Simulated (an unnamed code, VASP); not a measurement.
# AlCo in two plane-wave programs, part 2 of 2

Wanted: the spread between two codes on one cell, functional and k mesh. The cell is taken from a series of runs on this material, whose earlier steps may have relaxed, scaled, displaced or heated it; both programs get it as it stands.

VASP 6.6.1 and the unnamed code.

So far: Starting point; VASP: zone-centre phonons, LDA.

**3. The unnamed code: zone-centre phonons, LDA**

Level of this step: the unnamed code beside VASP: Kohn-Sham DFT, plane waves, LDA (unnamed code).

The unnamed code runs on its PAW soft_1 files.

The same cell, functional (in two slightly different forms), mesh and smearing now go to the unnamed code, which takes its cutoff from its data sets.

Contents of input.yaml:

```yaml
crystal:
  lattice:
    - [2.8179449259, 0.0, 0.0]
    - [0.0, 2.8179449259, 0.0]
    - [0.0, 0.0, 2.709534185]
  atoms:
    - { symbol: Al, position: [0.0, 0.0, 0.0] }
    - { symbol: Co, position: [0.5, 0.5, 0.5] }
kpoints:
  mp_grid: { grid: [16, 16, 16] }
hamiltonian:
  xc: lda
  pseudopotentials: { kind: paw, paw: { folder: soft_1 }, xc_functional: pbe }
scf:
  occupations: { method: methfessel_paxton, width: 0.2 }
output:
  eigenvalues: true
phonons:
  method: dfpt
```

The run is started by

```console
> dft run input.yaml --threads 4 --pin off --max-ram 10240MiB --backend cpu --events-out ev --progress --plain --runs-dir out
```

Numbers of over 12 decimals in the logs are rounded to 6 here.

The log of the run:

```text
zone centre: on kpoints.mp_grid the ground state, and the responses unless they are solved on pairs of k-points, stand on 729 of the mesh's 4096 k-points, reduced under 8 symmetry operations, with k and −k counted as one. Each operation leaves every solved displacement unchanged or reverses it
Engine: dft, aarch64-unknown-linux-gnu
Pseudopotentials: kind: paw
Pseudopotential: Al, paw, valence charge 3, recommended cutoff 420 eV (normal), soft_1/Al.paw
Pseudopotential: Co, paw, valence charge 17, recommended cutoff 420 eV (normal), soft_1/Co.paw
Functional definition: SPW92
  exchange = slater_x
  correlation = pw_c
Crystal: 2 atoms, lattice volume = 21.516 Å³
Basis set: ecut = 420 eV, 421 PW (Γ), exchange–correlation on 40×40×40 points (8 copies of the dense FFT grid, shifted against one another)
Bands: 14, of which v1, the nominal top of the filled ones, is band 10 counted from 1 (9 counted from 0)
Symmetry: 16 space group operations
k-points: 729 of 4096 (irreducible under 8 space group operations)
Non-local potential: Al, projectors of the file, l = 0: 2, l = 1: 2, l = 2: 1
Non-local potential: Co, projectors of the file, l = 0: 3, l = 1: 2, l = 2: 3, l = 3: 1
PAW form: soft (Blöchl's): semilocal exchange-correlation on the pseudo side does not see the compensation charge
PAW frozen core: Al, regenerated for the run's functional, and the local potential with it (the file was generated under x = pbe(κ = 0.804, μ = 0.219515), c = pbe(β = 0.066725))
PAW frozen core: Co, regenerated for the run's functional, and the local potential with it (the file was generated under x = pbe(κ = 0.804, μ = 0.219515), c = pbe(β = 0.066725))
PAW one-centre angular grid: Al, 110 points (default); XC on 64 Gauss nodes
PAW one-centre angular grid: Co, 590 points (default); XC on 64 Gauss nodes
Initial density: superposition of atomic densities (chi_scale 0.1, normalization cell, long waves kept (reshape's long-wave potential 0.00 eV rms))
Initial wavefunctions: pseudopotential atomic-orbital guess
Functional: x = slater, c = lda
SCF iter   1: F=—  HF=-5577.228715 eV  |F-HF|=—  |Δ(HF+E_count)|=         —  Δρ=6.82e-2  dr2=8.87e-1  ethr=3.10e-3  ⟨swp⟩=4.1  Hψ=46503  notcnv=0
preconditioner: auto → none  [metal: Δε(μ)=0.010 eV  Ē_g=9.010 eV  σ=0.200 eV  W_gap=0.04  n_scr=6 (ndim 8)  ℏωp=27.7 eV  f_vac=0.000  D(μ)=0.94/eV (n_scr^D=6)  sad-step TF]
SCF iter   2: F=—  HF=-5577.189277 eV  |F-HF|=—  |Δ(HF+E_count)|=   3.94e-2  S|Δr|=    0.00e0  Δρ=7.71e-2  dr2=1.13e0  ethr=3.10e-3  ⟨swp⟩=1.0  Hψ=16054  notcnv=0
SCF iter   3: F=—  HF=-5576.991489 eV  |F-HF|=—  |Δ(HF+E_count)|=   1.98e-1  S|Δr|=    0.00e0  Δρ=1.49e-2  dr2=3.90e-2  ethr=3.10e-3  ⟨swp⟩=2.2  Hψ=14381  notcnv=0
SCF iter   4: F=—  HF=-5576.983400 eV  |F-HF|=—  |Δ(HF+E_count)|=   8.09e-3  S|Δr|=    0.00e0  Δρ=6.78e-4  dr2=4.74e-5  ethr=1.95e-4  ⟨swp⟩=1.1  Hψ=15693  notcnv=0  defer=17
SCF iter   5: F=—  HF=-5576.983418 eV  |F-HF|=—  |Δ(HF+E_count)|=   1.76e-5  S|Δr|=    0.00e0  Δρ=2.15e-4  dr2=7.42e-6  ethr=2.37e-7  ⟨swp⟩=2.0  Hψ=14678  notcnv=0  defer=17
SCF iter   6: F=—  HF=-5576.983409 eV  |F-HF|=—  |Δ(HF+E_count)|=   8.88e-6  S|Δr|=    0.00e0  Δρ=2.60e-5  dr2=6.98e-8  ethr=3.71e-8  ⟨swp⟩=2.4  Hψ=15085  notcnv=0  defer=17
SCF iter   7: F=—  HF=-5576.983407 eV  |F-HF|=—  |Δ(HF+E_count)|=   1.35e-6  S|Δr|=    0.00e0  Δρ=4.25e-6  dr2=1.21e-9  ethr=3.49e-10  ⟨swp⟩=2.5  Hψ=16514  notcnv=0  defer=17
SCF iter   8: F=—  HF=-5576.983407 eV  |F-HF|=—  |Δ(HF+E_count)|=  7.67e-10  S|Δr|=    0.00e0  Δρ=5.08e-7  dr2=2.54e-11  ethr=6.06e-12  ⟨swp⟩=2.4  Hψ=16180  notcnv=0  defer=17
SCF iter   9: F=-5576.983407 eV  HF=-5576.983407 eV  |F-HF|=9.09e-13  |Δ(HF+E_count)|=  9.09e-12  S|Δr|=    0.00e0  Δρ=6.15e-8  dr2=4.06e-13  ethr=1.00e-12  ⟨swp⟩=5.2  Hψ=43020  notcnv=0
SCF 1 converged in 9 iterations: F = -5576.983407 eV  dr2 = 4.06e-13
  greatest PAW one-centre occupation: 1.002 electrons in one spin orbital (limit 2), on the Co atom at site 1 (counted from 0), in its partial waves of l = 1
DFPT response loops at Γ: preconditioner auto → Kerker (q_TF=auto, 2.695 Å⁻¹) (partly filled bands, converged f_vac=0.000); β = 1.00, the filter's whole step (`scf.mixing.beta` (0.50) is not read by the response loops under this deck's `scf.mixing.preconditioner`; to damp them name `kerker` or `kerker_dos`, under which they read `scf.mixing.beta`, and type it under 1.00, their step now; both keys bind the ground state too); Broyden in place of MSR1
SCF converged after 9 iterations
Stability not checked: this state was not tested for a lower state beside it, because cold or Methfessel-Paxton smearing, or corrected tetrahedra, fill the levels in a way that the test cannot read (fill_not_monotonic; see scf.lower_state_search)
Free energy (F): -5576.983407 eV
Harris-Foulkes:  -5576.983407 eV  (|F-HF|=9.09e-13)
Internal energy: -5576.982911 eV  (E = F + TS)
E sigma→0 (E₀):  -5576.983283 eV
Entropy (-TS):   -0.000496 eV (-0.248 meV/atom)
Fermi energy:    15.408394 eV
Step filling:    the computed levels leave a gap of 0.0013 eV = 0.0 smearing widths at the electron count; against every level under it full and every level over it empty, smearing changes F+E_penalty+E_count by +0.250 meV and its σ→0 estimate by +0.374 meV
--- Per-component energies (eV) ---
  E_band       = -264.323793
  E_kinetic    = 325.370362
  E_local      = -3408.969329  (includes V_loc(G=0)·N_el)
  E_nonlocal   = 453.984693
  E_hartree    = 1543.656238
  E_xc         = -132.727799
  E_vxc        = -152.626224  (∫ρ·V_xc dr)
  E_paw        = -1959.091782  (= ΣΔE_a)
  E_vpaw       = -569.395799  (= ΣTr[D̂ρ^β])
  E_aug_tail   = -0.000012  (compensation charges beyond the density's cutoff)
  E_ewald      = -2399.679249
  E_core_change = 0.473968  (= ΣΔE_core)
  E_smearing   = -0.000496  (= −TS)
  E_closure    = 0.000000  (closes the sum)
  Σ components = -5576.983407   (vs F -5576.983407, Δ=0.00e0)
--- Band table (eV; the first three rows and the last of 729) ---
  k-point 0: bands = [... 6 lower, 12.1255, 14.4264, 14.6078, 14.6078, 21.2371, 21.2371, 22.7609, 24.3770]
  k-point 1: bands = [... 6 lower, 12.1309, 14.4325, 14.5538, 14.5538, 21.3547, 21.3547, 21.7881, 24.3653]
  k-point 2: bands = [... 6 lower, 12.1502, 14.4070, 14.4070, 14.4499, 20.2682, 21.6936, 21.6936, 24.3306]
  k-point 728: bands = [... 6 lower, 11.1689, 15.1081, 15.2731, 17.7749, 17.7749, 17.9408, 20.1432, 20.9321]
--- Phonons (Γ-DFPT): 4 representative perturbations + reference, on 729 of 4096 k-points (Σ response iterations 12) ---
  k mesh reduced under 8 symmetry operations, with k and −k counted as one. Each operation leaves every solved displacement unchanged or reverses it
  ASR residual: 3.919e-5 → 0.000e0 eV/Å²; symmetrization residual: 1.089e-6 eV/Å²
  ASR residual per site (eV/Å²): 7.50e-6 3.92e-5
  Γ frequencies (cm⁻¹): 0.00 0.00 0.00 352.19 353.65 353.65
  non-analytic LO–TO correction: not included (Born effective charges unavailable; polar crystals: no LO–TO splitting at Γ)
```

Elapsed: 18 s, on 4 threads of Arm Neoverse V2, shared host; peak memory 0.91 GiB.

**4. Comparison**

Known differences besides the potentials themselves: the data sets hold 20 valence electrons in the unnamed code (on its PAW soft_1 files) and 12 in VASP; the cutoff is 420 eV in the unnamed code and 600 eV in VASP; VASP's log shows a relativistic correction to its local exchange, the unnamed code's none. Total energies have different zeros and are not compared.

The two programs side by side:

```tsv
quantity	unnamed code	VASP	difference
optical mode 1 (cm⁻¹)	352.2	353.9	-0.47 %
optical mode 2 to 3 (cm⁻¹)	353.6	355.6	-0.54 %
```

Modes are paired by rising frequency, not by their patterns, so a pair may set unlike modes beside each other; they are those without the splitting of longitudinal modes.

**5. What came out**

```
r.m.s. difference of the optical zone-centre modes, each program's sorted by frequency (zone-centre phonons, LDA) : 1.8 cm⁻¹
difference in optical mode 2 to 3 (zone-centre phonons, LDA)                                                      : -0.5 %
```

**Reading.** The r.m.s. difference of the optical zone-centre modes, each program's sorted by frequency is 1.8 cm⁻¹ (zone-centre phonons, LDA). The data sets hold unlike numbers of valence electrons (20 in the unnamed code and 12 in VASP), so part of the differences may come from the potentials. Among the rows given in per cent, the largest difference of the zone-centre phonons, LDA pair is in optical mode 2 to 3, -0.5 %. How closely two codes agree says nothing of how well the functional describes the real material.

[Lines on the potential files, build, host, timing and source positions are cut from VASP's logs without a mark.]

[Logs are printed without paths, hosts, clocks, repeated set-up lines and the standing remarks that a program may print on its own settings, such as how far it seeks lower states.]

[Hosts, paths, dates, database ids (printed as entryN), source tags and the programs' standing remarks are cut or masked in the printed files.]

[VASP runs that did not converge can be left out without a line of their own.]
